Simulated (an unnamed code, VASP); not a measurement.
## TaC (Tantalcarbide) in two plane-wave programs

Aim: how closely do two programs agree when they are given the same cell, functional and k mesh?

Method: plane waves, with VASP 6.6.1 beside it; single point at PBEsol, in the unnamed code.

### 1. Set-up

Symmetry: Fm-3m, No. 225, cubic system. The conventional cell has a = 4.454 Å, b = 4.454 Å, c = 4.454 Å, α = 90.00°, β = 90.00°, γ = 90.00°. Ta has 6 C at 2.23 Å nearest. Nearest to C lie 6 Ta at 2.23 Å. Farther neighbours are not listed.

As a file:

```xyz
2
Lattice="0.0000 2.2270 2.2270 2.2270 0.0000 2.2270 2.2270 2.2270 0.0000" Properties=species:S:1:pos:R:3 pbc="T T T"
Ta    0.0000    0.0000    0.0000
C     2.2270    2.2270    2.2270
```

### 2. VASP: single point, PBEsol

With cell and atoms fixed, the geometry can't cause a difference; cores, projectors, grids and the points listed under the comparison can.

Lines of VASP's logs that name or quote its potential files are left out.

INCAR

```
SYSTEM = TaC
PREC = Accurate
ENCUT = 520
EDIFF = 1E-05
NELM = 100
ISMEAR = 0
SIGMA = 0.05
LREAL = .FALSE.
ALGO = Normal
GGA = PS
NBANDS = 13
LASPH = .TRUE.
LORBIT = 11
LWAVE = .FALSE.
LCHARG = .FALSE.
KPAR = 8
```

POSCAR

```
TaC
1.0
    0.0000000000      2.2270000000      2.2270000000
    2.2270000000      0.0000000000      2.2270000000
    2.2270000000      2.2270000000      0.0000000000
Ta C
1 1
Direct
    0.0000000000      0.0000000000      0.0000000000
    0.5000000000      0.5000000000      0.5000000000
```

KPOINTS

```
Automatic mesh
0
Gamma
12 12 12
0 0 0
```

Potentials, in the order of the species: Ta_pv and C (PBE family, release 64).

Command:

```bash
mpirun -np 8 vasp_std
```

Numbers of over 12 decimals in the logs are rounded to 6 here.

The log of the run:

```text
[banner, memory and clock lines left out]
running    8 mpi-ranks, on    1 nodes
 distrk:  each k-point on    1 cores,    8 groups
 distr:  one band on    1 cores,    1 groups

 POSCAR found type information on POSCAR TaC
 POSCAR found :  2 types and       2 ions
|                                                                             |
|           W    W    AA    RRRRR   N    N  II  N    N   GGGG   !!!           |
|           W    W   A  A   R    R  NN   N  II  NN   N  G    G  !!!           |
|           W    W  A    A  R    R  N N  N  II  N N  N  G       !!!           |
|           W WW W  AAAAAA  RRRRR   N  N N  II  N  N N  G  GGG   !            |
|           WW  WW  A    A  R   R   N   NN  II  N   NN  G    G                |
|           W    W  A    A  R    R  N    N  II  N    N   GGGG   !!!           |
|                                                                             |
|     For optimal performance we recommend to set                             |
|       NCORE = 2 up to number-of-cores-per-socket                            |
|     NCORE specifies how many cores store one orbital (NPAR=cpu/NCORE).      |
|     This setting can greatly improve the performance of VASP for DFT.       |
|     The default, NCORE=1 might be grossly inefficient on modern             |
|     multi-core architectures or massively parallel machines. Do your        |
|     Unfortunately you need to use the default for GW and RPA                |
|     calculations (for HF NCORE is supported but not extensively tested      |
|     yet).                                                                   |
|                                                                             |

|                                                                             |
|               ----> ADVICE to this user running VASP <----                  |
|                                                                             |
|     You enforced a specific xc type in the INCAR file but a different       |
|     [... a line on the potential file left out ...]
|     I HOPE YOU KNOW WHAT YOU ARE DOING!                                     |
|                                                                             |

 LDA part: xc-table for (Slater+PW92), standard interpolation
 POSCAR, INCAR and KPOINTS ok, starting setup
 FFT: planning ... GRIDC
 FFT: planning ... GRID_SOFT
 FFT: planning ... GRID
 WAVECAR not read
 entering main loop
       N       E                     dE             d eps       ncg     rms          rms(c)
DAV:   1     0.800424213464E+02    0.80042E+02   -0.79474E+03  1872   0.113E+03
DAV:   2    -0.239577751484E+02   -0.10400E+03   -0.99623E+02  2242   0.298E+02
DAV:   3    -0.267660190377E+02   -0.28082E+01   -0.27900E+01  2280   0.447E+01
DAV:   4    -0.267847976928E+02   -0.18779E-01   -0.18774E-01  2082   0.399E+00
DAV:   5    -0.267849096982E+02   -0.11201E-03   -0.11200E-03  2223   0.291E-01    0.249E+01
DAV:   6    -0.235905534152E+02    0.31944E+01   -0.84071E+00  2161   0.260E+01    0.935E+00
DAV:   7    -0.235520947281E+02    0.38459E-01   -0.43481E-01  2182   0.495E+00    0.598E+00
DAV:   8    -0.235233049905E+02    0.28790E-01   -0.11134E-01  2217   0.248E+00    0.108E+00
DAV:   9    -0.235179059331E+02    0.53991E-02   -0.15331E-02  2162   0.778E-01    0.124E-01
DAV:  10    -0.235178824847E+02    0.23448E-04   -0.94605E-04  2360   0.365E-01    0.521E-02
DAV:  11    -0.235178118632E+02    0.70622E-04   -0.10983E-04  2182   0.100E-01    0.117E-02
DAV:  12    -0.235178113842E+02    0.47895E-06   -0.18783E-05  1691   0.361E-02
   1 F= -.23517811E+02 E0= -.23517010E+02  d E =-.160271E-02
```

OUTCAR, selected parts (step 2):

```text
ion  position               nearest neighbor table
   1  0.000  0.000  0.000-   2 2.23   2 2.23   2 2.23   2 2.23   2 2.23   2 2.23
   2  0.500  0.500  0.500-   1 2.23   1 2.23   1 2.23   1 2.23   1 2.23   1 2.23

  LATTYP: Found a face centered cubic cell.
 ALAT       =     4.4540000000

 Subroutine GETGRP returns: Found 48 space group operations
 (whereof 48 operations were pure point group operations)

The static configuration has the point symmetry O_h .

 Found     72 irreducible k-points:

   k-points           NKPTS =     72   k-points in BZ     NKDIM =     72   number of bands    NBANDS=     13

   dimension x,y,z NGX =    24 NGY =   24 NGZ =   24
   dimension x,y,z NGXF=    48 NGYF=   48 NGZF=   48

   ENCUT  =  520.0 eV  38.22 Ry    6.18 a.u.   5.86  5.86  5.86*2*pi/ulx,y,z

   NELECT =      15.0000    total number of electrons

 k-points in reciprocal lattice and weights: Automatic mesh
   0.00000000  0.00000000  0.00000000       0.001
   0.08333333  0.00000000  0.00000000       0.005
   0.16666667  0.00000000  0.00000000       0.005
   0.25000000  0.00000000  0.00000000       0.005
   0.33333333  0.00000000  0.00000000       0.005
   0.41666667  0.00000000  0.00000000       0.005
   0.50000000  0.00000000  0.00000000       0.002
   0.08333333  0.08333333  0.00000000       0.003
   0.16666667  0.08333333  0.00000000       0.014
[...]
-0.33333333  0.50000000  0.16666667       0.007
  -0.25000000  0.50000000  0.25000000       0.003

 average (electrostatic) potential at core
       1 -35.0098       2 -46.9098

 E-fermi :   8.2197

 k-point     1 :       0.0000    0.0000    0.0000
  band No.  band energies     occupation
    ...
      6       6.8868      2.00000
      7       6.8868      2.00000
      8       7.8118      2.00000
      9       7.8118      2.00000
     10       7.8118      2.00000
     11       8.8855      0.00000
     12       8.8855      0.00000
     13      14.8661      0.00000

 k-point     2 :       0.0833    0.0000    0.0000
  band No.  band energies     occupation
    ...
      5       5.9824      2.00000
      6       6.3967      2.00000
      7       6.3967      2.00000
      8       7.3990      2.00000
      9       7.3990      2.00000
     10       8.3067      0.01396
     11      10.1797      0.00000
     12      10.1797      0.00000
     13      15.2415      0.00000

 k-point     3 :       0.1667    0.0000    0.0000
  band No.  band energies     occupation
    ...
      5       4.5301      2.00000
      6       5.1899      2.00000
      7       5.1899      2.00000
      8       7.8485      2.00000
      9       7.8485      2.00000
     10       8.7954      0.00000
     11      12.0746      0.00000
     12      12.0746      0.00000
     13      16.1164      0.00000

  Total       -0.3276315     -0.3276315     -0.3276315     -0.0000000      0.0000000      0.0000000
  in kB      -23.7632373    -23.7632373    -23.7632373     -0.0000000      0.0000000      0.0000000
  external PRESSURE =     -23.7632373 kB  Pullay stress =       0.0000000 kB

  energy-cutoff  :      520.00
  volume of cell :       22.09
      direct lattice vectors                 reciprocal lattice vectors
     0.000000000  2.227000000  2.227000000    -0.224517288  0.224517288  0.224517288
     2.227000000  0.000000000  2.227000000     0.224517288 -0.224517288  0.224517288
     2.227000000  2.227000000  0.000000000     0.224517288  0.224517288 -0.224517288

 POSITION                                       TOTAL-FORCE (eV/Angst)
 -----------------------------------------------------------------------------------
      0.00000      0.00000      0.00000         0.000000      0.000000     -0.000000
      2.22700      2.22700      2.22700         0.000000     -0.000000      0.000000
 -----------------------------------------------------------------------------------
    total drift:                                0.000000     -0.000000     -0.000000

  FREE ENERGIE OF THE ION-ELECTRON SYSTEM (eV)
  ---------------------------------------------------
  free  energy   TOTEN  =       -23.5178113842 eV

  energy  without entropy=      -23.5162086771  energy(sigma->0) =      -23.51701003

 total charge
# of ion       s       p       d       tot
------------------------------------------
    1        0.303   6.275   2.400   8.978
    2        0.859   1.572   0.000   2.432
--------------------------------------------------
tot          1.162   7.847   2.400  11.409

[... 3 further parts left out ...]
```

The run ends at a pressure of -2.38 GPa.

### 3. The unnamed code: single point, PBEsol

The unnamed code runs on its default PAW (the set named soft_2) files.

The same cell, functional, mesh and smearing now go to the unnamed code, which takes its cutoff from its data sets.

input.yaml

```yaml
crystal:
  lattice:
    - [0.0, 2.227, 2.227]
    - [2.227, 0.0, 2.227]
    - [2.227, 2.227, 0.0]
  atoms:
    - { symbol: Ta, position: [0.0, 0.0, 0.0] }
    - { symbol: C, position: [0.5, 0.5, 0.5] }
hamiltonian:
  xc: pbesol
  pseudopotentials: { kind: paw }
kpoints:
  mp_grid: { grid: [12, 12, 12] }
scf:
  occupations: { method: gaussian, width: 0.05 }
  n_extra_bands: 4
output:
  forces: true
  stress: true
  eigenvalues: true
```

Command:

```bash
dft run input.yaml --threads 2 --pin off --max-ram 4608MiB --backend cpu --events-out ev --progress --plain --runs-dir out
```

The log of the run:

```text
scf.n_extra_bands = 4 over 9 filled bands (N_el = 17.0): the run solves 13 bands
Engine: dft, x86_64-unknown-linux-gnu
Pseudopotentials: kind: paw
Pseudopotential: Ta, paw, valence charge 13, recommended cutoff 420 eV (normal), Ta.paw
Pseudopotential: C, paw, valence charge 4, recommended cutoff 420 eV (normal), C.paw
Functional definition: PBEsol
  exchange = pbesol_x
  correlation = pbesol_c
Crystal: 2 atoms, lattice volume = 22.090 Å³
Basis set: ecut = 420 eV, 411 PW (Γ), exchange–correlation on 48×48×48 points (8 copies of the dense FFT grid, shifted against one another)
Bands: 13, of which v1, the nominal top of the filled ones, is band 9 counted from 1 (8 counted from 0)
Symmetry: 48 space group operations
Space group: Fm-3m (ITA 225), of the structure as read, at distance tolerance 2.8e-5 Å
k-points: 72 of 1728
Non-local potential: Ta, projectors of the file, l = 0: 3, l = 1: 2, l = 2: 2, l = 3: 1
Non-local potential: C, projectors of the file, l = 0: 2, l = 1: 2, l = 2: 1
PAW form: soft (Blöchl's): semilocal exchange-correlation on the pseudo side does not see the compensation charge
PAW frozen core: Ta, regenerated for the run's functional, and the local potential with it (the file was generated under x = pbe(κ = 0.804, μ = 0.219515), c = pbe(β = 0.066725))
PAW frozen core: C, regenerated for the run's functional, and the local potential with it (the file was generated under x = pbe(κ = 0.804, μ = 0.219515), c = pbe(β = 0.066725))
PAW one-centre angular grid: Ta, 590 points (default); XC on 64 Gauss nodes
PAW one-centre angular grid: C, 110 points (default); XC on 64 Gauss nodes
Initial density: superposition of atomic densities (neutral atoms: chi_scale 0, normalization atom), corrected by the library's trained network
Initial wavefunctions: pseudopotential atomic-orbital guess
Functional: x = pbesol(κ = 0.804, μ = 0.123457), c = pbesol(β = 0.046)
SCF iter   1: F=—  HF=-10054.543046 eV  |F-HF|=—  |Δ(HF+E_count)|=         —  Δρ=8.62e-3  dr2=1.97e-2  ethr=1.77e-3  ⟨swp⟩=6.0  Hψ=4958  notcnv=0
preconditioner: auto → none  [metal: Δε(μ)=0.040 eV  Ē_g=10.279 eV  σ=0.050 eV  W_gap=0.42  n_scr=8 (ndim 8)  ℏωp=23.7 eV  f_vac=0.000  D(μ)=1.18/eV (n_scr^D=14)  sad-step TF]
SCF iter   2: F=—  HF=-10054.540386 eV  |F-HF|=—  |Δ(HF+E_count)|=   2.66e-3  Δρ=5.59e-3  dr2=8.77e-3  ethr=1.16e-4  ⟨swp⟩=1.1  Hψ=1521  notcnv=0
SCF iter   3: F=—  HF=-10054.538339 eV  |F-HF|=—  |Δ(HF+E_count)|=   2.05e-3  Δρ=5.85e-4  dr2=3.86e-5  ethr=5.16e-5  ⟨swp⟩=2.0  Hψ=1314  notcnv=0
SCF iter   4: F=—  HF=-10054.538322 eV  |F-HF|=—  |Δ(HF+E_count)|=   1.68e-5  Δρ=1.23e-4  dr2=1.55e-6  ethr=2.27e-7  ⟨swp⟩=2.7  Hψ=1581  notcnv=0
iter 5 did not close the SCF: its close was put off for the readings that it lacked (scf_convergence_deferred on its scf_iter line)
SCF iter   5: F=-10054.538322 eV  HF=-10054.538322 eV  |F-HF|=1.76e-8  |Δ(HF+E_count)|=   4.34e-7  Δρ=1.30e-5  dr2=2.47e-8  ethr=9.13e-9  ⟨swp⟩=2.4  Hψ=1229  notcnv=0
SCF iter   6: F=-10054.538322 eV  HF=-10054.538322 eV  |F-HF|=7.28e-11  |Δ(HF+E_count)|=   7.47e-9  Δρ=1.78e-6  dr2=1.97e-10  ethr=1.45e-10  ⟨swp⟩=3.5  Hψ=3444  notcnv=0
SCF 1 converged in 6 iterations: F = -10054.538322 eV  dr2 = 1.97e-10
  greatest PAW one-centre occupation: 1.000 electrons in one spin orbital (limit 2), on the Ta atom at site 0 (counted from 0), in its partial waves of l = 0
SCF converged after 6 iterations
Free energy (F): -10054.538322 eV
Harris-Foulkes:  -10054.538322 eV  (|F-HF|=7.28e-11)
Internal energy: -10054.536708 eV  (E = F + TS)
E sigma→0 (E₀):  -10054.537515 eV
Entropy (-TS):   -0.001613 eV (-0.807 meV/atom)
Fermi energy:    19.848429 eV
--- Per-component energies (eV) ---
  E_band       = -66.049405
  E_kinetic    = 456.631642
  E_local      = -554.304133  (includes V_loc(G=0)·N_el)
  E_nonlocal   = 43.703434
  E_hartree    = 187.686049
  E_xc         = -266.263431
  E_vxc        = -265.199870  (∫ρ·V_xc dr)
  E_paw        = -8367.923894  (= ΣΔE_a)
  E_vpaw       = -122.252594  (= ΣTr[D̂ρ^β])
  E_aug_tail   = 0.000141  (compensation charges beyond the density's cutoff)
  E_ewald      = -1554.301263
  E_core_change = 0.234747  (= ΣΔE_core)
  E_smearing   = -0.001613  (= −TS)
  E_closure    = 0.000000  (closes the sum)
  Σ components = -10054.538322   (vs F -10054.538322, Δ=0.00e0)
--- Forces (eV/Å), atoms counted from 1 ---
  atom   1  Ta    -0.00000000    -0.00000000     0.00000000
  atom   2  C      0.00000000    -0.00000000     0.00000000
  max |Σ_I F_I| component: 2.10e-30 eV/Å
--- Stress (GPa, compression-positive) ---
       -3.194918      -0.000000      -0.000000
        0.000000      -3.194918       0.000000
        0.000000       0.000000      -3.194918
  P = ⅓ Tr σ = -3.1949 GPa (-31.949 kbar)
--- Band table (eV; the first three rows and the last of 72) ---
  k-point 0: bands = [... 5 lower, 18.5226, 18.5226, 18.5226, 19.4277, 19.4277, 19.4277, 20.5264, 20.5264]
  k-point 1: bands = [... 5 lower, 17.6139, 18.0273, 18.0273, 19.0320, 19.0320, 19.9265, 21.8052, 21.8052]
  k-point 2: bands = [... 5 lower, 16.1628, 16.8219, 16.8219, 19.4837, 19.4837, 20.4164, 23.6905, 23.6905]
  k-point 71: bands = [... 5 lower, 14.5880, 14.8798, 14.8798, 21.4976, 21.4976, 24.0022, 24.8403, 26.3065]
```

The job ended after 1.1 s (2 threads of Intel Xeon Platinum 8488C (Sapphire Rapids), shared host; peak memory 0.33 GiB).

The run ends at a pressure of -3.19 GPa.

### 4. Differences

Known differences besides the potentials themselves: the data sets hold 17 valence electrons in the unnamed code (default PAW (the set named soft_2) files) and 15 in VASP; the cutoff is 420 eV in the unnamed code and 520 eV in VASP; the unnamed code makes its cores anew for this functional, VASP keeps those of its PBE data sets. Total energies have different zeros and are not compared.

Both answers:

```tsv
quantity	unnamed code	VASP	difference
pressure (GPa)	-3.19	-2.38	-0.82
pressure without the unnamed code's Pulay correction (GPa)	-3.49	-2.38	-1.12
```

The unnamed code's pressure holds a Pulay correction of 0.30 GPa; VASP's holds none.

### 5. Results

* difference in pressure (single point, PBEsol): -0.82 GPa

The difference in pressure is -0.82 GPa (single point, PBEsol), within the 1 GPa picked in this series as the mark of a large difference. Such differences can come from data sets, numerical settings and the points named under the comparisons, not from the functional's error against experiment.

[Lines on the potential files, build, host, timing and source positions are cut from VASP's logs without a mark.]

[Logs are printed without paths, hosts, clocks, repeated set-up lines and the standing remarks that a program may print on its own settings, such as how far it seeks lower states.]

[Hosts, paths, dates, database ids (printed as entryN), source tags and the programs' standing remarks are cut or masked in the printed files.]
